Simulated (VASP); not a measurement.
# ZrAsRu (P-62m) in VASP: single point with PBEsol

Aim: the single point of ZrAsRu with PBEsol.

All numbers are computed with VASP 6.6.1; they aren't measurements. Logs are shortened: lines on timing, memory, paths and dates and some standing lists are left out, and cuts for length are marked.

## Step 1: The cell of the first run

Symmetry: P-62m, No. 189, hexagonal system. Conventional cell: a = 6.550 Å, b = 6.550 Å, c = 3.892 Å, α = 90.00°, β = 90.00°, γ = 120.00°. Zr (site symmetry m2m) has 5 As at 2.74 to 2.77 Å and 6 Ru at 2.95 to 3.07 Å and 4 Zr at 3.41 Å within 3.6 Å. Within 3.3 Å of As (site symmetry -62m) lie 6 Ru at 2.52 Å and 3 Zr at 2.74 Å. Within 3.3 Å of As (site symmetry -6) lie 3 Ru at 2.53 Å and 6 Zr at 2.77 Å. Ru (site symmetry m2m) has 4 As at 2.52 to 2.53 Å and 2 Ru at 2.76 Å and 6 Zr at 2.95 to 3.07 Å within 3.3 Å.

## Step 2: Single point, PBEsol

The input, INCAR:

```
SYSTEM = ZrAsRu
  PREC = Accurate
  ENCUT = 500
  EDIFF = 1E-6
  ISMEAR = 0
  SIGMA = 0.1
  LREAL = .False.
  LASPH = .True.
  NELM = 120
  ALGO = Normal
  ISIF = 2
  LWAVE = .False.
  LCHARG = .False.
  GGA = PS
  NBANDS = 56
  GGA_COMPAT = .False.
```

The input, KPOINTS:

```
regular mesh
0
Gamma
  6 6 10
  0 0 0
```

The input, POSCAR:

```
ZrAsRu
1.0
    6.5497409508      0.0000000000      0.0000000000
   -3.2748704754      5.6722420516      0.0000000000
    0.0000000000      0.0000000000      3.8921657209
Zr As Ru
3 3 3
Direct
    0.4177732542      0.4177732542      0.5000000000
    0.5822267458      0.0000000000      0.5000000000
    0.0000000000      0.5822267458      0.5000000000
    0.0000000000      0.0000000000      0.5000000000
    0.6666666667      0.3333333333      0.0000000000
    0.3333333333      0.6666666667      0.0000000000
    0.0000000000      0.2434400680      0.0000000000
    0.2434400680      0.0000000000      0.0000000000
    0.7565599320      0.7565599320      0.0000000000
```

Potentials or basis: VASP PAW PBE potentials, release 64 (Zr_sv, As, Ru_pv).

Command:

```bash
> cat potpaw_PBE.64/Zr_sv/POTCAR potpaw_PBE.64/As/POTCAR potpaw_PBE.64/Ru_pv/POTCAR > POTCAR
> mpirun -np 1 vasp_std > vasp.out
```

OUTCAR:

```text
SYSTEM = ZrAsRu
   PREC = Accurate
   ENCUT = 500
   EDIFF = 1E-6
   ISMEAR = 0
   LREAL = .False.
   LASPH = .True.
   NELM = 120
   ISIF = 2
   GGA = PS

 ion  position               nearest neighbor table
   1  0.418  0.418  0.500-   4 2.74   6 2.77   6 2.77   5 2.77   5 2.77   9 2.95   9 2.95   8 3.07
                             8 3.07   7 3.07   7 3.07   2 3.41   2 3.41   3 3.41   3 3.41
   2  0.582  0.000  0.500-   4 2.74   5 2.77   5 2.77   6 2.77   6 2.77   8 2.95   8 2.95   9 3.07
                             9 3.07   7 3.07   7 3.07   3 3.41   1 3.41   1 3.41   3 3.41
   3  0.000  0.582  0.500-   4 2.74   6 2.77   6 2.77   5 2.77   5 2.77   7 2.95   7 2.95   8 3.07
                             8 3.07   9 3.07   9 3.07   2 3.41   2 3.41   1 3.41   1 3.41
   4  0.000  0.000  0.500-   7 2.52   9 2.52   7 2.52   9 2.52   8 2.52   8 2.52   1 2.74   3 2.74
                             2 2.74
   5  0.667  0.333  0.000-   7 2.53   8 2.53   9 2.53   2 2.77   2 2.77   3 2.77   3 2.77   1 2.77
                             1 2.77
   6  0.333  0.667  0.000-   8 2.53   7 2.53   9 2.53   3 2.77   3 2.77   2 2.77   2 2.77   1 2.77
                             1 2.77
   7  0.000  0.243  0.000-   4 2.52   4 2.52   5 2.53   6 2.53   9 2.76   8 2.76   3 2.95   3 2.95
                             2 3.07   2 3.07   1 3.07   1 3.07
   8  0.243  0.000  0.000-   4 2.52   4 2.52   6 2.53   5 2.53   9 2.76   7 2.76   2 2.95   2 2.95
                             1 3.07   3 3.07   3 3.07   1 3.07
   9  0.757  0.757  0.000-   4 2.52   4 2.52   5 2.53   6 2.53   7 2.76   8 2.76   1 2.95   1 2.95
                             2 3.07   2 3.07   3 3.07   3 3.07

  LATTYP: Found a hexagonal cell.
 ALAT       =     6.5497409508
 C/A-ratio  =     0.5942472764

  Lattice vectors:

 A1 = (   6.5497409508,   0.0000000000,   0.0000000000)
 A2 = (  -3.2748704754,   5.6722420516,   0.0000000000)
 A3 = (   0.0000000000,   0.0000000000,   3.8921657209)

Analysis of symmetry for initial positions (statically):
=====================================================================
 Subroutine PRICEL returns:
 Original cell was already a primitive cell.

 Routine SETGRP: Setting up the symmetry group for a
 hexagonal supercell.

 Subroutine GETGRP returns: Found 12 space group operations
 (whereof 12 operations were pure point group operations)
 out of a pool of 24 trial point group operations.

The static configuration has the point symmetry D_3h.

Analysis of symmetry for dynamics (positions and initial velocities):
=====================================================================
 Subroutine PRICEL returns:
 Original cell was already a primitive cell.

 Routine SETGRP: Setting up the symmetry group for a
 hexagonal supercell.

 Subroutine GETGRP returns: Found 12 space group operations
 (whereof 12 operations were pure point group operations)
 out of a pool of 24 trial point group operations.

The dynamic configuration has the point symmetry D_3h.

 Subroutine INISYM returns: Found 12 space group operations
 (whereof 12 operations are pure point group operations),
 and found     1 'primitive' translations

----------------------------------------------------------------------------------------

                                     Primitive cell

  volume of cell :     144.6006

  direct lattice vectors                    reciprocal lattice vectors
     6.549740951  0.000000000  0.000000000     0.152677794  0.088148565  0.000000000
    -3.274870475  5.672242052  0.000000000     0.000000000  0.176297131  0.000000000
     0.000000000  0.000000000  3.892165721     0.000000000  0.000000000  0.256926367

  length of vectors
     6.549740951  6.549740951  3.892165721     0.176297131  0.176297131  0.256926367

  position of ions in fractional coordinates (direct lattice)
     0.417773254  0.417773254  0.500000000
     0.582226746  0.000000000  0.500000000
     0.000000000  0.582226746  0.500000000
     0.000000000  0.000000000  0.500000000
     0.666666667  0.333333333  0.000000000
     0.333333333  0.666666667  0.000000000
     0.000000000  0.243440068  0.000000000
     0.243440068  0.000000000  0.000000000
     0.756559932  0.756559932  0.000000000

  ion indices of the primitive-cell ions
   primitive index   ion index
                 1           1
                 2           2
                 3           3
                 4           4
                 5           5
                 6           6
                 7           7
                 8           8
                 9           9

----------------------------------------------------------------------------------------

 KPOINTS: regular mesh

Automatic generation of k-mesh.
 Grid dimensions read from file:
 generate k-points for:    6    6   10

 Generating k-lattice:

  Cartesian coordinates                     Fractional coordinates (reciprocal lattice)
     0.025446299  0.014691428  0.000000000     0.166666667  0.000000000  0.000000000
     0.000000000  0.029382855  0.000000000     0.000000000  0.166666667  0.000000000
     0.000000000  0.000000000  0.025692637     0.000000000  0.000000000  0.100000000

  Length of vectors
     0.029382855  0.029382855  0.025692637

  Shift w.r.t. Gamma in fractional coordinates (k-lattice)
     0.000000000  0.000000000  0.000000000

 Subroutine IBZKPT returns following result:
 ===========================================

 Found     42 irreducible k-points:

 Following reciprocal coordinates:
            Coordinates               Weight
  0.000000  0.000000  0.000000      1.000000
  0.166667  0.000000  0.000000      6.000000
  0.333333  0.000000  0.000000      6.000000
  0.500000  0.000000  0.000000      3.000000
  0.166667  0.166667  0.000000      6.000000
  0.333333  0.166667  0.000000     12.000000
[... 16 lines left out ...]
  0.166667  0.000000  0.300000     12.000000
  0.333333  0.000000  0.300000     12.000000
 [... further k-points ...]
   k-points           NKPTS =     42   k-points in BZ     NKDIM =     42   number of bands    NBANDS=     56
   number of dos      NEDOS =    301   number of ions     NIONS =      9
   total plane-waves  NPLWV =  64512
   dimension x,y,z NGX =    48 NGY =   48 NGZ =   28
   dimension x,y,z NGXF=    96 NGYF=   96 NGZF=   56
   ions per type =               3   3   3
   NGX,Y,Z   is equivalent  to a cutoff of  12.18, 12.18, 11.96 a.u.
   NGXF,Y,Z  is equivalent  to a cutoff of  24.37, 24.37, 23.92 a.u.
 SYSTEM =  ZrAsRu
   PREC   = accura    normal or accurate (medium, high low for compatibility)
   ISTART =      0    job   : 0-new  1-cont  2-samecut
   ICHARG =      2    charge: 1-file 2-atom 10-const
   ISPIN  =      1    spin polarized calculation?
   LNONCOLLINEAR =      F non collinear calculations
   LSORBIT =      F    spin-orbit coupling
   LASPH  =      T    aspherical Exc in radial PAW
   ENCUT  =  500.0 eV  36.75 Ry    6.06 a.u.  11.94 11.94  7.10*2*pi/ulx,y,z
   NELM   =    120;   NELMIN=  2; NELMDL= -5     # of ELM steps
   EDIFF  = 0.1E-05   stopping-criterion for ELM
   LREAL  =      F    real-space projection
   EDIFFG = 0.1E-04   stopping-criterion for IOM
   NSW    =      0    number of steps for IOM
   IBRION =     -1    ionic relax: 0-MD 1-quasi-New 2-CG
   NFREE  =      0    steps in history (QN), initial steepest desc. (CG)
   ISIF   =      2    stress and relaxation
   ISYM   =      2    0-nonsym 1-usesym 2-fastsym
   POTIM  = 0.5000    time-step for ionic-motion
   TEBEG  =    0.0;   TEEND  =   0.0 temperature during run
   PSTRESS=    0.0 pullay stress
   NELECT =      93.0000    total number of electrons
   NUPDOWN=      -1.0000    fix difference up-down
   EMIN   =  10.00;   EMAX   =-10.00  energy-range for DOS
   EFERMI =   0.00;   METHOD = LEGACY
   ISMEAR =     0;   SIGMA  =   0.10  broadening in eV -4-tet -1-fermi 0-gaus
   EFERMI_NEDOS =   21; number of points for ismear=-14 and -15
   IALGO  =     38    algorithm
   IMIX   =      4    mixing-type and parameters
     AMIX     =   0.40;   BMIX     =  1.00
     AMIX_MAG =   1.60;   BMIX_MAG =  1.00
  volume/ion in A,a.u.               =      16.07       108.42
  Fermi-wavevector in a.u.,A,eV,Ry     =   1.413120  2.670410 27.169589  1.996908
  Thomas-Fermi vector in A             =   2.534798
   LORBIT       =      0    0 simple, 1 ext, 2 COOP (PROOUT), +10 PAW based schemes
   GGA     = PS    functional components
   LHFCALC =     F    Hartree Fock is set to
   AEXX    =    0.0000 exact exchange contribution
   IVDW    =     0    specifies the selected vdW correction
   LEPSILON=     F    determine dielectric tensor
   LRPA    =     F    only Hartree local field effects (RPA)
 non-spin polarized calculation
 Gauss-broadening in eV      SIGMA  =   0.10
  energy-cutoff  :      500.00
  volume of cell :      144.60
 maximum number of plane-waves:      3702
 NGX is ok and might be reduce to    48
   NGX = 23   NGY = 23   NGZ = 15

 number of electron      92.9999988 magnetization

 Free energy of the ion-electron system (eV)
  ---------------------------------------------------
  ext. energy  EPLUGINS =         0.00000000
  ---------------------------------------------------
  free energy    TOTEN  =       -81.28895557 eV

  energy without entropy =      -81.25013565  energy(sigma->0) =      -81.26954561

 E-fermi :  10.9792     XC(G=0): -12.5888

 val. band max:       10.9657259457   @ k =   0.3333   0.0000   0.3000
 cond. band min:      10.9886421144   @ k =   0.3333   0.3333   0.2000
 fundamental gap:      0.0229161687
 Fermi energy:        10.9791683012

 k-point     1 :       0.0000    0.0000    0.0000
  band No.  band energies     occupation
      1     -38.0307      2.00000
      2     -37.9947      2.00000
      3     -37.9947      2.00000
      4     -31.8671      2.00000
      5     -31.6536      2.00000
      6     -31.6536      2.00000
[... 48 lines left out ...]
     55      13.5704      0.00000
     56      13.5706      0.00000

 k-point     2 :       0.1667    0.0000    0.0000
  band No.  band energies     occupation
      1     -38.0286      2.00000
      2     -37.9968      2.00000
      3     -37.9946      2.00000
      4     -31.8666      2.00000
      5     -31.6539      2.00000
      6     -31.6539      2.00000
[... 1291 lines left out ...]
  band No.  band energies     occupation
      1     -38.0203      2.00000
      2     -37.9988      2.00000
      3     -37.9911      2.00000
      4     -31.8652      2.00000
      5     -31.6548      2.00000
      6     -31.6536      2.00000
[... 48 lines left out ...]
     55      13.6311      0.00000
     56      13.9235      0.00000

 [... further k-points ...]
[... 5 lines left out ...]
  --------------------------------------------------------------------------------------
  -------------------------------------------------------------------------------------
  Total        0.3921891      0.3921891      0.4110174     -0.0000000     -0.0000000      0.0000000
  in kB        4.3454611      4.3454611      4.5540791     -0.0000000     -0.0000000      0.0000000
  external PRESSURE =       4.4150004 kB  Pullay stress =       0.0000000 kB

 VOLUME and BASIS-vectors are now :
 -----------------------------------------------------------------------------
  energy-cutoff  :      500.00
  volume of cell :      144.60
      direct lattice vectors                 reciprocal lattice vectors
     6.549740951  0.000000000  0.000000000     0.152677794  0.088148565  0.000000000
    -3.274870475  5.672242052  0.000000000     0.000000000  0.176297131  0.000000000
     0.000000000  0.000000000  3.892165721     0.000000000  0.000000000  0.256926367

 POSITION                                       TOTAL-FORCE (eV/Angst)
 -----------------------------------------------------------------------------------
      1.36815      2.36971      1.94608         0.001961      0.003397      0.000000
      3.81343      0.00000      1.94608        -0.003922      0.000000      0.000000
     -1.90672      3.30253      1.94608         0.001961     -0.003397     -0.000000
      0.00000      0.00000      1.94608         0.000000      0.000000      0.000000
      3.27487      1.89075      0.00000         0.000000      0.000000      0.000000
     -0.00000      3.78149      0.00000         0.000000      0.000000      0.000000
     -0.79723      1.38085      0.00000         0.000821     -0.001421     -0.000000
      1.59447      0.00000      0.00000        -0.001641      0.000000      0.000000
      2.47764      4.29139      0.00000         0.000821      0.001421      0.000000
 -----------------------------------------------------------------------------------
    total drift:                                0.000002      0.000003      0.000000

  FREE ENERGIE OF THE ION-ELECTRON SYSTEM (eV)
  ---------------------------------------------------
  free  energy   TOTEN  =       -81.2889555721 eV

  energy  without entropy=      -81.2501356455  energy(sigma->0) =      -81.26954561
```

Run time: 8 min. Hardware: 1 thread of Intel Xeon 8259CL, shared host; peak memory 0.41 GiB.

What came out:

* Free energy: -81.2890 eV
* Pressure: 0.4 GPa
* Largest force: 0.004 eV/Å

Forces in eV/Å, atoms in the order of the input:
```
Zr   0.002  0.003  0.000
Zr  -0.004  0.000  0.000
Zr   0.002 -0.003  0.000
As   0.000  0.000  0.000
As   0.000  0.000  0.000
As   0.000  0.000  0.000
Ru   0.001 -0.001  0.000
Ru  -0.002  0.000  0.000
Ru   0.001  0.001  0.000
```

Levels at points of the mesh, in eV from the Fermi level:
| k point | band 44 | band 45 | band 46 | band 47 | band 48 | band 49 | band 50 | band 51 |
| --- | --- | --- | --- | --- | --- | --- | --- | --- |
| (0.00, 0.00, 0.00) | -0.56 | -0.09 | -0.09 | 0.03 | 0.45 | 0.81 | 0.85 | 0.85 |
| (0.50, 0.00, 0.00) | -1.13 | -0.46 | -0.44 | -0.09 | -0.05 | 0.86 | 1.04 | 1.44 |
| (0.00, 0.00, 0.50) | -1.31 | -1.10 | -0.67 | -0.67 | 0.52 | 1.25 | 1.25 | 1.36 |
| (0.50, 0.00, 0.50) | -1.42 | -1.33 | -1.01 | -0.92 | 0.60 | 1.05 | 1.69 | 1.83 |

Caveat: the PAW data sets were made with another functional, which shifts forces and pressure a little.
